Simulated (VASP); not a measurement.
# Co3W (Pm-3m) in VASP: a series of runs, part 2 of 2

VASP 6.6.1. The steps go on from the part before.

## 4. Single point, PBEsol, collinear spin, ferromagnetic start

File INCAR:

```
  ALGO = Normal
  EDIFF = 1E-6
  ENCUT = 600
  GGA = PS
  GGA_COMPAT = F
  ISIF = 2
  ISMEAR = -1
  ISPIN = 2
  LASPH = T
  LCHARG = F
  LMAXMIX = 4
  LORBIT = 11
  LREAL = F
  LWAVE = F
  MAGMOM = 1.49 1.49 1.49 0.36
  NBANDS = 32
  NELM = 200
  NUPDOWN = 4.5
  PREC = Accurate
  SIGMA = 0.1
```

File KPOINTS:

```
k-points
0
Gamma
  7 7 7
```

File POSCAR:

```
Co3W
1.0
    3.5668730000      0.0000000000      0.0000000000
    0.0000000000      3.5668730000      0.0000000000
    0.0000000000      0.0000000000      3.5668730000
Co W
3 1
Direct
    0.5000000000      0.5000000000      0.0000000000
    0.0000000000      0.5000000000      0.5000000000
    0.5000000000      0.0000000000      0.5000000000
    0.0000000000      0.0000000000      0.0000000000
```

Potentials or basis: VASP PAW PBE potentials, release 64 (Co, W_sv).

Command:

```
cat potpaw_PBE.64/Co/POTCAR potpaw_PBE.64/W_sv/POTCAR > POTCAR
mpirun -np 1 vasp_std > vasp.out
```

OUTCAR:

```text
EDIFF = 1E-6
   ENCUT = 600
   GGA = PS
   ISIF = 2
   ISMEAR = -1
   ISPIN = 2
   LASPH = T
   LORBIT = 11
   LREAL = F
   NELM = 200
   NUPDOWN = 4.5
   PREC = Accurate

 ion  position               nearest neighbor table
   1  0.500  0.500  0.000-   2 2.52   3 2.52   4 2.52   2 2.52   3 2.52   3 2.52   4 2.52   3 2.52
                             2 2.52   4 2.52   2 2.52   4 2.52
   2  0.000  0.500  0.500-   1 2.52   3 2.52   4 2.52   1 2.52   4 2.52   3 2.52   4 2.52   4 2.52
                             1 2.52   3 2.52   1 2.52   3 2.52
   3  0.500  0.000  0.500-   1 2.52   2 2.52   4 2.52   1 2.52   4 2.52   1 2.52   2 2.52   1 2.52
                             2 2.52   4 2.52   4 2.52   2 2.52
   4  0.000  0.000  0.000-   1 2.52   2 2.52   3 2.52   2 2.52   3 2.52   1 2.52   2 2.52   2 2.52
                             1 2.52   3 2.52   3 2.52   1 2.52

  LATTYP: Found a simple cubic cell.
 ALAT       =     3.5668730000

  Lattice vectors:

 A1 = (   3.5668730000,   0.0000000000,   0.0000000000)
 A2 = (   0.0000000000,   3.5668730000,   0.0000000000)
 A3 = (   0.0000000000,   0.0000000000,   3.5668730000)

Analysis of symmetry for initial positions (statically):
=====================================================================
 Subroutine PRICEL returns:
 Original cell was already a primitive cell.

 Routine SETGRP: Setting up the symmetry group for a
 simple cubic supercell.

 Subroutine GETGRP returns: Found 48 space group operations
 (whereof 48 operations were pure point group operations)
 out of a pool of 48 trial point group operations.

The static configuration has the point symmetry O_h .

Analysis of symmetry for dynamics (positions and initial velocities):
=====================================================================
 Subroutine PRICEL returns:
 Original cell was already a primitive cell.

 Routine SETGRP: Setting up the symmetry group for a
 simple cubic supercell.

 Subroutine GETGRP returns: Found 48 space group operations
 (whereof 48 operations were pure point group operations)
 out of a pool of 48 trial point group operations.

The dynamic configuration has the point symmetry O_h .

Analysis of structural, dynamic, and magnetic symmetry:
=====================================================================
 Subroutine PRICEL returns:
 Original cell was already a primitive cell.

 Routine SETGRP: Setting up the symmetry group for a
 simple cubic supercell.

 Subroutine GETGRP returns: Found 48 space group operations
 (whereof 48 operations were pure point group operations)
 out of a pool of 48 trial point group operations.

The overall configuration has the point symmetry O_h .

 Subroutine INISYM returns: Found 48 space group operations
 (whereof 48 operations are pure point group operations),
 and found     1 'primitive' translations

----------------------------------------------------------------------------------------

                                     Primitive cell

  volume of cell :      45.3798

[... 80 lines left out ...]
   ICHARG =      2    charge: 1-file 2-atom 10-const
   ISPIN  =      2    spin polarized calculation?
   LNONCOLLINEAR =      F non collinear calculations
   LSORBIT =      F    spin-orbit coupling
   LASPH  =      T    aspherical Exc in radial PAW
   ENCUT  =  600.0 eV  44.10 Ry    6.64 a.u.   7.12  7.12  7.12*2*pi/ulx,y,z
   NELM   =    200;   NELMIN=  2; NELMDL= -5     # of ELM steps
   EDIFF  = 0.1E-05   stopping-criterion for ELM
   LREAL  =      F    real-space projection
   EDIFFG = 0.1E-04   stopping-criterion for IOM
   NSW    =      0    number of steps for IOM
   IBRION =     -1    ionic relax: 0-MD 1-quasi-New 2-CG
   NFREE  =      0    steps in history (QN), initial steepest desc. (CG)
   ISIF   =      2    stress and relaxation
   ISYM   =      2    0-nonsym 1-usesym 2-fastsym
   POTIM  = 0.5000    time-step for ionic-motion
   TEBEG  =    0.0;   TEEND  =   0.0 temperature during run
   PSTRESS=    0.0 pullay stress
   NELECT =      41.0000    total number of electrons
   NUPDOWN=       4.5000    fix difference up-down
   EMIN   =  10.00;   EMAX   =-10.00  energy-range for DOS
   EFERMI =   0.00;   METHOD = LEGACY
   ISMEAR =    -1;   SIGMA  =   0.10  broadening in eV -4-tet -1-fermi 0-gaus
   EFERMI_NEDOS =   21; number of points for ismear=-14 and -15
   IALGO  =     38    algorithm
   IMIX   =      4    mixing-type and parameters
     AMIX     =   0.40;   BMIX     =  1.00
     AMIX_MAG =   1.60;   BMIX_MAG =  1.00
  volume/ion in A,a.u.               =      11.34        76.56
  Fermi-wavevector in a.u.,A,eV,Ry     =   1.582639  2.990754 34.079132  2.504746
  Thomas-Fermi vector in A             =   2.682531
   LORBIT       =     11    0 simple, 1 ext, 2 COOP (PROOUT), +10 PAW based schemes
   GGA     = PS    functional components
   LHFCALC =     F    Hartree Fock is set to
   AEXX    =    0.0000 exact exchange contribution
   IVDW    =     0    specifies the selected vdW correction
   LEPSILON=     F    determine dielectric tensor
   LRPA    =     F    only Hartree local field effects (RPA)
 spin polarized calculation
  energy-cutoff  :      600.00
  volume of cell :       45.38
 maximum number of plane-waves:      1528
   NGX = 15   NGY = 15   NGZ = 15

 number of electron      41.0000029 magnetization       4.5000137

 Free energy of the ion-electron system (eV)
  ---------------------------------------------------
  ext. energy  EPLUGINS =         0.00000000
  ---------------------------------------------------
  free energy    TOTEN  =       -36.05165390 eV

  energy without entropy =      -35.81512090  energy(sigma->0) =      -35.93338740

 E-fermi :  10.9425     XC(G=0): -14.0205

 val. band max:       11.9552510243   @ k =   0.4286   0.2857   0.0000
 cond. band min:      10.9526462543   @ k =   0.4286   0.1429   0.1429
 fundamental gap:     -1.0026047699
 Fermi energy:        11.9748185015

 spin component 1

 k-point     1 :       0.0000    0.0000    0.0000
  band No.  band energies     occupation
      1     -62.4023      1.00000
      2     -26.6824      1.00000
      3     -26.6824      1.00000
      4     -26.6824      1.00000
      5       1.7465      1.00000
      6       5.1186      1.00000
[... 689 lines left out ...]
     31      21.2154      0.00000
     32      21.6571      0.00000
 Fermi energy:        10.9425243974

 spin component 2

 k-point     1 :       0.0000    0.0000    0.0000
  band No.  band energies     occupation
      1     -62.2096      1.00000
      2     -26.4311      1.00000
      3     -26.4311      1.00000
      4     -26.4311      1.00000
      5       1.9871      1.00000
      6       5.8519      1.00000
[... 689 lines left out ...]
     31      21.7115      0.00000
     32      22.1591      0.00000

------------------------ aborting loop because EDIFF is reached ----------------------------------------

  FORCE on cell =-STRESS in cart. coord.  units (eV):
  Direction    XX          YY          ZZ          XY          YZ          ZX
  --------------------------------------------------------------------------------------
  -------------------------------------------------------------------------------------
  Total        2.9013909      2.9013909      2.9013909      0.0000000      0.0000000     -0.0000000
  in kB      102.4363008    102.4363008    102.4363008      0.0000000      0.0000000     -0.0000000
  external PRESSURE =     102.4363008 kB  Pullay stress =       0.0000000 kB

 VOLUME and BASIS-vectors are now :
 -----------------------------------------------------------------------------
  energy-cutoff  :      600.00
  volume of cell :       45.38
      direct lattice vectors                 reciprocal lattice vectors
     3.566873000  0.000000000  0.000000000     0.280357613  0.000000000  0.000000000
     0.000000000  3.566873000  0.000000000     0.000000000  0.280357613  0.000000000
     0.000000000  0.000000000  3.566873000     0.000000000  0.000000000  0.280357613

 POSITION                                       TOTAL-FORCE (eV/Angst)
 -----------------------------------------------------------------------------------
      1.78344      1.78344      0.00000         0.000000      0.000000      0.000000
      0.00000      1.78344      1.78344         0.000000      0.000000      0.000000
      1.78344      0.00000      1.78344         0.000000      0.000000      0.000000
      0.00000      0.00000      0.00000         0.000000      0.000000      0.000000
 -----------------------------------------------------------------------------------
    total drift:                                0.000000      0.000000      0.000000

  FREE ENERGIE OF THE ION-ELECTRON SYSTEM (eV)
  ---------------------------------------------------
  free  energy   TOTEN  =       -36.0516538982 eV

  energy  without entropy=      -35.8151209041  energy(sigma->0) =      -35.93338740

 total charge

# of ion       s       p       d       tot
------------------------------------------
    1        0.526   0.623   7.309   8.458
    2        0.526   0.623   7.309   8.458
    3        0.526   0.623   7.309   8.458
    4        2.432   6.339   3.414  12.185
--------------------------------------------------
tot          4.009   8.208  25.343  37.560

 magnetization (x)

# of ion       s       p       d       tot
------------------------------------------
    1        0.003   0.032   1.300   1.334
    2        0.003   0.032   1.300   1.334
    3        0.003   0.032   1.300   1.334
    4       -0.002   0.014   0.385   0.398
--------------------------------------------------
tot          0.007   0.110   4.285   4.401
```

stdout:

```text
POSCAR found type information on POSCAR CoW
 POSCAR found :  2 types and       4 ions
 scaLAPACK will be used
 -----------------------------------------------------------------------------
|                                                                             |
|                                                                             |
|     You enforced a specific xc type in the INCAR file but a different       |
|     I HOPE YOU KNOW WHAT YOU ARE DOING!                                     |
|                                                                             |
 -----------------------------------------------------------------------------

 LDA part: xc-table for (Slater+PW92), standard interpolation
 POSCAR, INCAR and KPOINTS ok, starting setup
 FFT: planning ... GRIDC
 FFT: planning ... GRID_SOFT
 FFT: planning ... GRID
 WAVECAR not read
 entering main loop
```

Run time: 28 s. Hardware: 1 thread of Intel Xeon 6975P-C (Granite Rapids), shared host; peak memory 0.21 GiB.

What came out:

| Quantity | Value |
| --- | --- |
| Free energy | -36.0517 eV |
| Pressure | 10.2 GPa |
| Net moment | 4.50 μB per cell |
| Site moments | Co +1.33; W +0.40 μB |
| Valence electrons inside the program's atomic spheres | Co 8.46; W 12.19 |

Caveat: the cell stands under pressure; the PAW data sets were made with another functional, which shifts forces and pressure a little; spin-orbit coupling is left out, which moves the levels of the heavy elements; the total moment is fixed, so each spin has its own Fermi level.

## 5. Single point, PBEsol, collinear spin, ferromagnetic start

File INCAR:

```
SYSTEM = Co3W
ALGO = Normal
EDIFF = 1E-6
ENCUT = 600
GGA = PS
GGA_COMPAT = .FALSE.
ISIF = 2
ISMEAR = -1
ISPIN = 2
LASPH = .TRUE.
LCHARG = .FALSE.
LMAXMIX = 4
LORBIT = 11
LREAL = .FALSE.
LWAVE = .FALSE.
MAGMOM = 2.15 2.15 2.15 0.67
NBANDS = 32
NELM = 200
NUPDOWN = 6.8
PREC = Accurate
SIGMA = 0.1
```

File KPOINTS:

```
k-points
0
G
  7 7 7
  0 0 0
```

POSCAR is that of step 4.

Command:

```
cat potpaw_PBE.64/Co/POTCAR potpaw_PBE.64/W_sv/POTCAR > POTCAR
mpirun -np 1 vasp_std > vasp.out
```

It took 28 s on 1 thread of Intel Xeon 6975P-C (Granite Rapids), shared host; peak memory 0.2 GiB.

Results (log left out):

```yaml
Free_energy: -34.7017 eV
Pressure: 24.3 GPa
Net_moment: 6.80 μB per cell
Site_moments: Co +1.94; W +0.76 μB
Valence_electrons_inside_the_program's_atomic_spheres: Co 8.43; W 12.25
```

Caveat: the cell stands under pressure; the PAW data sets were made with another functional, which shifts forces and pressure a little; spin-orbit coupling is left out, which moves the levels of the heavy elements; the total moment is fixed, so each spin has its own Fermi level.

## 6. Single point, PBEsol, collinear spin, ferromagnetic start

File INCAR:

```
PREC = Accurate
ENCUT = 600
EDIFF = 1E-6
ISMEAR = -1
SIGMA = 0.1
LREAL = F
LASPH = T
NELM = 200
ALGO = Normal
ISIF = 2
LWAVE = F
LCHARG = T
ISPIN = 2
MAGMOM = 2.59 2.59 2.59 1.31
LORBIT = 11
NUPDOWN = 9.0
LMAXMIX = 4
GGA = PS
LELF = T
LVHAR = T
NBANDS = 32
GGA_COMPAT = F
```

File KPOINTS:

```
Automatic mesh
0
Gamma
  7 7 7
```

POSCAR is that of step 5.

Potentials or basis: VASP PAW PBE potentials, release 64 (Co, W_sv).

Command:

```
cat potpaw_PBE.64/Co/POTCAR potpaw_PBE.64/W_sv/POTCAR > POTCAR
mpirun -np 1 vasp_std > vasp.out
```

Wall time 30 s (1 thread of Intel Xeon 6975P-C (Granite Rapids), shared host); peak memory 0.2 GiB.

Results (log left out):

```yaml
Free_energy: -32.4492 eV
Pressure: 40.3 GPa
Net_moment: 9.00 μB per cell
Site_moments: Co +2.37; W +1.50 μB
Valence_electrons_inside_the_program's_atomic_spheres: Co 8.39; W 12.37
```

Caveat: the cell stands under pressure; the PAW data sets were made with another functional, which shifts forces and pressure a little; spin-orbit coupling is left out, which moves the levels of the heavy elements; the total moment is fixed, so each spin has its own Fermi level.

## 7. Overview

```csv
spin,fixed moment (μB),pressure (GPa),moment (μB)
"collinear, zero start",0.0,-4.3,0.00
"collinear, ferromagnetic start",2.2,0.0,2.20
"collinear, ferromagnetic start",4.5,10.2,4.50
"collinear, ferromagnetic start",6.8,24.3,6.80
"collinear, ferromagnetic start",9.0,40.3,9.00
```

Alike in all rows: task single point; level PBEsol; potentials or basis VASP PAW PBE potentials, release 64 (Co, W_sv); cell as given; k mesh 7 × 7 × 7; cutoff (eV) 600; smearing fermi-dirac 0.1 eV.

Caveats: the PAW data sets were made with another functional, which shifts forces and pressure a little; spin-orbit coupling is left out, which moves the levels of the heavy elements; the total moment is fixed, so each spin has its own Fermi level; the cell stands under pressure (at least some runs); the cell stands under tension (at least some runs).

Total energies depend on the potentials used, so only differences within one code and one set of settings carry meaning.
